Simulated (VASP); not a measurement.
# PbCClO2 (C2/m) in VASP: single point with r2SCAN

Aim: the single point of PbCClO2 with r2SCAN.

All numbers are computed with VASP 6.6.1; they aren't measurements. Logs are shortened: lines on timing, memory, paths and dates and some standing lists are left out, and cuts for length are marked.

### 1 The cell of the first run

The structure is monoclinic, space group C2/m (No. 12). The conventional cell has a = 5.933 Å, b = 5.903 Å, c = 9.471 Å, α = 90.00°, β = 95.61°, γ = 90.00°. Within 3.3 Å of Pb (site symmetry m) lie 4 O at 2.51 to 2.74 Å and 5 Cl at 3.02 to 3.26 Å and 2 C at 3.28 Å. Within 1.7 Å of C (site symmetry 2) lie 2 O at 1.26 Å and 1 C at 1.55 Å. Cl (site symmetry m) has 5 Pb at 3.02 to 3.26 Å and 4 O at 3.26 to 3.41 Å and 4 Cl at 3.65 to 3.73 Å and 2 C at 3.83 Å within 4.0 Å. O (site symmetry 1) has 1 C at 1.26 Å within 1.7 Å.

### 2 Single point, r2SCAN

File POSCAR:

```
PbCClO2
1.0
    2.9664718508     -2.9516700671     -0.0108342811
    2.9664718508      2.9516700671     -0.0108342811
   -0.8921463633      0.0000000000      9.4290613604
Pb C Cl O
2 2 2 4
Direct
    0.7673549918      0.7673549918      0.2242162090
    0.2326450082      0.2326450082      0.7757837910
    0.3685873738      0.6314126262      0.5000000000
    0.6314126262      0.3685873738      0.5000000000
    0.2718574019      0.2718574019      0.1164026692
    0.7281425981      0.7281425981      0.8835973308
    0.3280490058      0.7864173279      0.3913801542
    0.2135826721      0.6719509942      0.6086198458
    0.6719509942      0.2135826721      0.6086198458
    0.7864173279      0.3280490058      0.3913801542
```

File INCAR.step1:

```
SYSTEM = PbCClO2
PREC = Accurate
ENCUT = 520
ISMEAR = -1
SIGMA = 0.02
LREAL = .False.
LASPH = .True.
NELM = 80
NBANDS = 48
GGA = PE
ALGO = Normal
EDIFF = 1E-4
LWAVE = .True.
LCHARG = .False.
```

File INCAR.step2:

```
SYSTEM = PbCClO2
PREC = Accurate
ENCUT = 520
EDIFF = 1E-6
ISMEAR = -1
SIGMA = 0.02
LREAL = .False.
LASPH = .True.
NELM = 80
ALGO = Normal
ISIF = 2
LWAVE = .False.
LCHARG = .False.
METAGGA = R2SCAN
LMIXTAU = .True.
NBANDS = 48
ISTART = 1
```

File KPOINTS:

```
Automatic mesh
0
Gamma
  6 6 2
  0 0 0
```

Potentials or basis: VASP PAW PBE potentials, release 64 (Pb_d, C, Cl, O).

Command:

```sh
cat potpaw_PBE.64/Pb_d/POTCAR potpaw_PBE.64/C/POTCAR potpaw_PBE.64/Cl/POTCAR potpaw_PBE.64/O/POTCAR > POTCAR
cp INCAR.step1 INCAR
mpirun -np 1 vasp_std > vasp.out
cp INCAR.step2 INCAR
mpirun -np 1 vasp_std > vasp.out
```

OUTCAR:

```text
SYSTEM = PbCClO2
   PREC = Accurate
   ENCUT = 520
   EDIFF = 1E-6
   ISMEAR = -1
   LREAL = .False.
   LASPH = .True.
   NELM = 80
   ISIF = 2
   METAGGA = R2SCAN
   ISTART = 1

 ion  position               nearest neighbor table
   1  0.767  0.767  0.224-   7 2.51  10 2.51   7 2.74  10 2.74   5 3.02   5 3.12   5 3.12   6 3.21
                             5 3.26
   2  0.233  0.233  0.776-   8 2.51   9 2.51   8 2.74   9 2.74   6 3.02   6 3.12   6 3.12   5 3.21
                             6 3.26
   3  0.369  0.631  0.500-   7 1.26   8 1.26   4 1.55
   4  0.631  0.369  0.500-   9 1.26  10 1.26   3 1.55
   5  0.272  0.272  0.116-   1 3.02   1 3.12   1 3.12   2 3.21   1 3.26
   6  0.728  0.728  0.884-   2 3.02   2 3.12   2 3.12   1 3.21   2 3.26
   7  0.328  0.786  0.391-   3 1.26   1 2.51   1 2.74
   8  0.214  0.672  0.609-   3 1.26   2 2.51   2 2.74
   9  0.672  0.214  0.609-   4 1.26   2 2.51   2 2.74
  10  0.786  0.328  0.391-   4 1.26   1 2.51   1 2.74

  LATTYP: Found a base centered monoclinic cell.
 ALAT       =     5.9329832709
 B/A-ratio  =     0.9950036709
 C/A-ratio  =     1.5963593434
 COS(beta)  =    -0.0978313241

  Lattice vectors:

 A1 = (   2.9664718508,  -2.9516700671,  -0.0108342811)
 A2 = (   2.9664718508,   2.9516700671,  -0.0108342811)
 A3 = (  -0.8921463633,   0.0000000000,   9.4290613604)

Analysis of symmetry for initial positions (statically):
=====================================================================
 Subroutine PRICEL returns:
 Original cell was already a primitive cell.

 Routine SETGRP: Setting up the symmetry group for a
 base centered monoclinic supercell.

 Subroutine GETGRP returns: Found  4 space group operations
 (whereof  4 operations were pure point group operations)
 out of a pool of  4 trial point group operations.

The static configuration has the point symmetry C_2h.

Analysis of symmetry for dynamics (positions and initial velocities):
=====================================================================
 Subroutine PRICEL returns:
 Original cell was already a primitive cell.

 Routine SETGRP: Setting up the symmetry group for a
 base centered monoclinic supercell.

 Subroutine GETGRP returns: Found  4 space group operations
 (whereof  4 operations were pure point group operations)
 out of a pool of  4 trial point group operations.

The dynamic configuration has the point symmetry C_2h.

 Subroutine INISYM returns: Found  4 space group operations
 (whereof  4 operations are pure point group operations),
 and found     1 'primitive' translations

----------------------------------------------------------------------------------------

                                     Primitive cell

  volume of cell :     165.0655

  direct lattice vectors                    reciprocal lattice vectors
     2.966471851 -2.951670067 -0.010834281     0.168608659 -0.169395626  0.015953189
     2.966471851  2.951670067 -0.010834281     0.168608659  0.169395626  0.015953189
    -0.892146363  0.000000000  9.429061360     0.000387473  0.000000000  0.106091757

  length of vectors
     4.184785396  4.184785396  9.471173279     0.239537601  0.239537601  0.106092464

  position of ions in fractional coordinates (direct lattice)
     0.767354992  0.767354992  0.224216209
     0.232645008  0.232645008  0.775783791
     0.368587374  0.631412626  0.500000000
     0.631412626  0.368587374  0.500000000
     0.271857402  0.271857402  0.116402669
     0.728142598  0.728142598  0.883597331
     0.328049006  0.786417328  0.391380154
     0.213582672  0.671950994  0.608619846
     0.671950994  0.213582672  0.608619846
     0.786417328  0.328049006  0.391380154

  ion indices of the primitive-cell ions
   primitive index   ion index
                 1           1
                 2           2
                 3           3
                 4           4
                 5           5
                 6           6
                 7           7
                 8           8
                 9           9
                10          10

----------------------------------------------------------------------------------------

 KPOINTS: Automatic mesh

Automatic generation of k-mesh.
 Grid dimensions read from file:
 generate k-points for:    6    6    2

 Generating k-lattice:

  Cartesian coordinates                     Fractional coordinates (reciprocal lattice)
     0.028101443 -0.028232604  0.002658865     0.166666667 -0.000000000  0.000000000
     0.028101443  0.028232604  0.002658865    -0.000000000  0.166666667  0.000000000
     0.000193737  0.000000000  0.053045878     0.000000000  0.000000000  0.500000000

  Length of vectors
     0.039922934  0.039922934  0.053046232

  Shift w.r.t. Gamma in fractional coordinates (k-lattice)
     0.000000000  0.000000000  0.000000000

 Subroutine IBZKPT returns following result:
 ===========================================

 Found     26 irreducible k-points:

 Following reciprocal coordinates:
            Coordinates               Weight
  0.000000  0.000000  0.000000      1.000000
  0.166667 -0.000000 -0.000000      4.000000
  0.333333 -0.000000  0.000000      4.000000
  0.500000  0.000000  0.000000      2.000000
  0.166667  0.166667  0.000000      2.000000
  0.333333  0.166667  0.000000      4.000000
[... 16 lines left out ...]
  0.333333  0.333333  0.500000      2.000000
  0.500000  0.333333  0.500000      4.000000
 [... further k-points ...]
   k-points           NKPTS =     26   k-points in BZ     NKDIM =     26   number of bands    NBANDS=     48
   number of dos      NEDOS =    301   number of ions     NIONS =     10
   total plane-waves  NPLWV =  71680
   dimension x,y,z NGX =    32 NGY =   32 NGZ =   70
   dimension x,y,z NGXF=    64 NGYF=   64 NGZF=  140
   ions per type =               2   2   2   4
   NGX,Y,Z   is equivalent  to a cutoff of  12.71, 12.71, 12.29 a.u.
   NGXF,Y,Z  is equivalent  to a cutoff of  25.42, 25.42, 24.57 a.u.
 SYSTEM =  PbCClO2
   PREC   = accura    normal or accurate (medium, high low for compatibility)
   ISTART =      1    job   : 0-new  1-cont  2-samecut
   ICHARG =      0    charge: 1-file 2-atom 10-const
   ISPIN  =      1    spin polarized calculation?
   LNONCOLLINEAR =      F non collinear calculations
   LSORBIT =      F    spin-orbit coupling
   LASPH  =      T    aspherical Exc in radial PAW
   ENCUT  =  520.0 eV  38.22 Ry    6.18 a.u.   7.78  7.78 17.61*2*pi/ulx,y,z
   NELM   =     80;   NELMIN=  2; NELMDL=  0     # of ELM steps
   EDIFF  = 0.1E-05   stopping-criterion for ELM
   LREAL  =      F    real-space projection
   EDIFFG = 0.1E-04   stopping-criterion for IOM
   NSW    =      0    number of steps for IOM
   IBRION =     -1    ionic relax: 0-MD 1-quasi-New 2-CG
   NFREE  =      0    steps in history (QN), initial steepest desc. (CG)
   ISIF   =      2    stress and relaxation
   ISYM   =      2    0-nonsym 1-usesym 2-fastsym
   POTIM  = 0.5000    time-step for ionic-motion
   TEBEG  =    0.0;   TEEND  =   0.0 temperature during run
   PSTRESS=    0.0 pullay stress
   NELECT =      74.0000    total number of electrons
   NUPDOWN=      -1.0000    fix difference up-down
   EMIN   =  10.00;   EMAX   =-10.00  energy-range for DOS
   EFERMI =   0.00;   METHOD = LEGACY
   ISMEAR =    -1;   SIGMA  =   0.02  broadening in eV -4-tet -1-fermi 0-gaus
   EFERMI_NEDOS =   21; number of points for ismear=-14 and -15
   IALGO  =     38    algorithm
   IMIX   =      4    mixing-type and parameters
     AMIX     =   0.40;   BMIX     =  1.00
     AMIX_MAG =   1.60;   BMIX_MAG =  1.00
  volume/ion in A,a.u.               =      16.51       111.39
  Fermi-wavevector in a.u.,A,eV,Ry     =   1.252949  2.367730 21.359518  1.569880
  Thomas-Fermi vector in A             =   2.386825
   LORBIT       =      0    0 simple, 1 ext, 2 COOP (PROOUT), +10 PAW based schemes
   METAGGA = R2SCAN    functional components
   LHFCALC =     F    Hartree Fock is set to
   AEXX    =    0.0000 exact exchange contribution
   IVDW    =     0    specifies the selected vdW correction
   LEPSILON=     F    determine dielectric tensor
   LRPA    =     F    only Hartree local field effects (RPA)
 non-spin polarized calculation
  energy-cutoff  :      520.00
  volume of cell :      165.07
 maximum number of plane-waves:      4460
   NGX = 15   NGY = 15   NGZ = 35

 number of electron      73.9999993 magnetization

 Free energy of the ion-electron system (eV)
  ---------------------------------------------------
  ext. energy  EPLUGINS =         0.00000000
  ---------------------------------------------------
  free energy    TOTEN  =      -181.52484864 eV

  energy without entropy =     -181.52484864  energy(sigma->0) =     -181.52484864

 E-fermi :   2.6693     XC(G=0): -10.1728

 val. band max:        2.2223744187   @ k =   0.5000   0.0000   0.0000
 cond. band min:       5.5105524452   @ k =   0.0000   0.0000   0.5000
 fundamental gap:      3.2881780265
 Fermi energy:         2.6692892465

 k-point     1 :       0.0000    0.0000    0.0000
  band No.  band energies     occupation
      1     -20.9611      2.00000
      2     -19.7581      2.00000
      3     -18.4158      2.00000
      4     -17.7035      2.00000
      5     -13.5929      2.00000
      6     -13.5924      2.00000
[... 40 lines left out ...]
     47      12.1008      0.00000
     48      12.3764      0.00000

 k-point     2 :       0.1667   -0.0000   -0.0000
  band No.  band energies     occupation
      1     -20.9207      2.00000
      2     -19.8027      2.00000
      3     -18.3998      2.00000
      4     -17.7186      2.00000
      5     -13.5922      2.00000
      6     -13.5835      2.00000
[... 1114 lines left out ...]
 k-point    24 :       0.5000    0.3333    0.5000
  band No.  band energies     occupation
      1     -20.6701      2.00000
      2     -20.0446      2.00000
      3     -18.3413      2.00000
      4     -17.7762      2.00000
      5     -13.6368      2.00000
      6     -13.6320      2.00000
[... 40 lines left out ...]
     47      12.2600      0.00000
     48      13.1417      0.00000

 [... further k-points ...]

------------------------ aborting loop because EDIFF is reached ----------------------------------------

  FORCE on cell =-STRESS in cart. coord.  units (eV):
  Direction    XX          YY          ZZ          XY          YZ          ZX
  --------------------------------------------------------------------------------------
  -------------------------------------------------------------------------------------
  Total        0.1304878      0.3184262      1.4510908      0.0000000      0.0000000     -0.7306704
  in kB        1.2665546      3.0907433     14.0847378      0.0000000      0.0000000     -7.0921136
  external PRESSURE =       6.1473453 kB  Pullay stress =       0.0000000 kB

 VOLUME and BASIS-vectors are now :
 -----------------------------------------------------------------------------
  energy-cutoff  :      520.00
  volume of cell :      165.07
      direct lattice vectors                 reciprocal lattice vectors
     2.966471851 -2.951670067 -0.010834281     0.168608659 -0.169395626  0.015953189
     2.966471851  2.951670067 -0.010834281     0.168608659  0.169395626  0.015953189
    -0.892146363  0.000000000  9.429061360     0.000387473  0.000000000  0.106091757

 POSITION                                       TOTAL-FORCE (eV/Angst)
 -----------------------------------------------------------------------------------
      4.35264      0.00000      2.09752         0.024213      0.000000     -0.031445
      0.68816      0.00000      7.30987        -0.024213      0.000000      0.031445
      2.52040      0.77577      4.70370        -0.000000     -0.357538     -0.000000
      2.52040     -0.77577      4.70370        -0.000000      0.357538      0.000000
      1.50907      0.00000      1.09168        -0.000956      0.000000     -0.001375
      3.53173      0.00000      8.31572         0.000956      0.000000      0.001375
      2.95686      1.35295      3.67827         0.146788      0.193243     -0.361025
      2.08393      1.35295      5.72912        -0.146788      0.193243      0.361025
      2.08393     -1.35295      5.72912        -0.146788     -0.193243      0.361025
      2.95686     -1.35295      3.67827         0.146788     -0.193243     -0.361025
 -----------------------------------------------------------------------------------
    total drift:                                0.000000      0.000000      0.000000

  FREE ENERGIE OF THE ION-ELECTRON SYSTEM (eV)
  ---------------------------------------------------
  free  energy   TOTEN  =      -181.5248486419 eV

  energy  without entropy=     -181.5248486419  energy(sigma->0) =     -181.52484864
```

Wall time 8.8 min (1 thread of Intel Xeon Platinum 8259CL at 2.50GHz (Skylake/Cascade Lake), shared host); peak memory 0.39 GiB.

What came out:

```
Free energy            : -181.5248 eV
Pressure               : 0.6 GPa
Largest force          : 0.435 eV/Å
Band gap on the k mesh : 3.29 eV (least direct gap 3.50 eV)
```

Forces on the atoms (eV/Å):
```
Pb   0.024  0.000 -0.031
Pb  -0.024  0.000  0.031
C    0.000 -0.358  0.000
C    0.000  0.358  0.000
Cl  -0.001  0.000 -0.001
Cl   0.001  0.000  0.001
O    0.147  0.193 -0.361
O   -0.147  0.193  0.361
O   -0.147 -0.193  0.361
O    0.147 -0.193 -0.361
```

Levels at points of the mesh, in eV from the valence-band top:
```
           k point  band 35  band 36  band 37  band 38  band 39  band 40
(0.00, 0.00, 0.00)    -1.02    -0.79    -0.37     3.29     4.95     4.95
(0.50, 0.00, 0.00)    -0.55    -0.20     0.00     3.51     4.48     4.82
(0.50, 0.50, 0.00)    -1.06    -0.51    -0.17     3.92     5.97     6.12
(0.00, 0.00, 0.50)    -0.81    -0.78    -0.39     3.29     4.61     5.19
(0.50, 0.00, 0.50)    -0.68    -0.16    -0.03     3.47     4.51     4.72
(0.50, 0.50, 0.50)    -0.68    -0.64    -0.59     3.77     5.80     5.95
```

Caveat: the PAW data sets were made with another functional, which shifts forces and pressure a little; spin-orbit coupling is left out, which moves the levels of the heavy elements. r2SCAN opens gaps a little over a GGA but as a rule still falls short of measured ones.
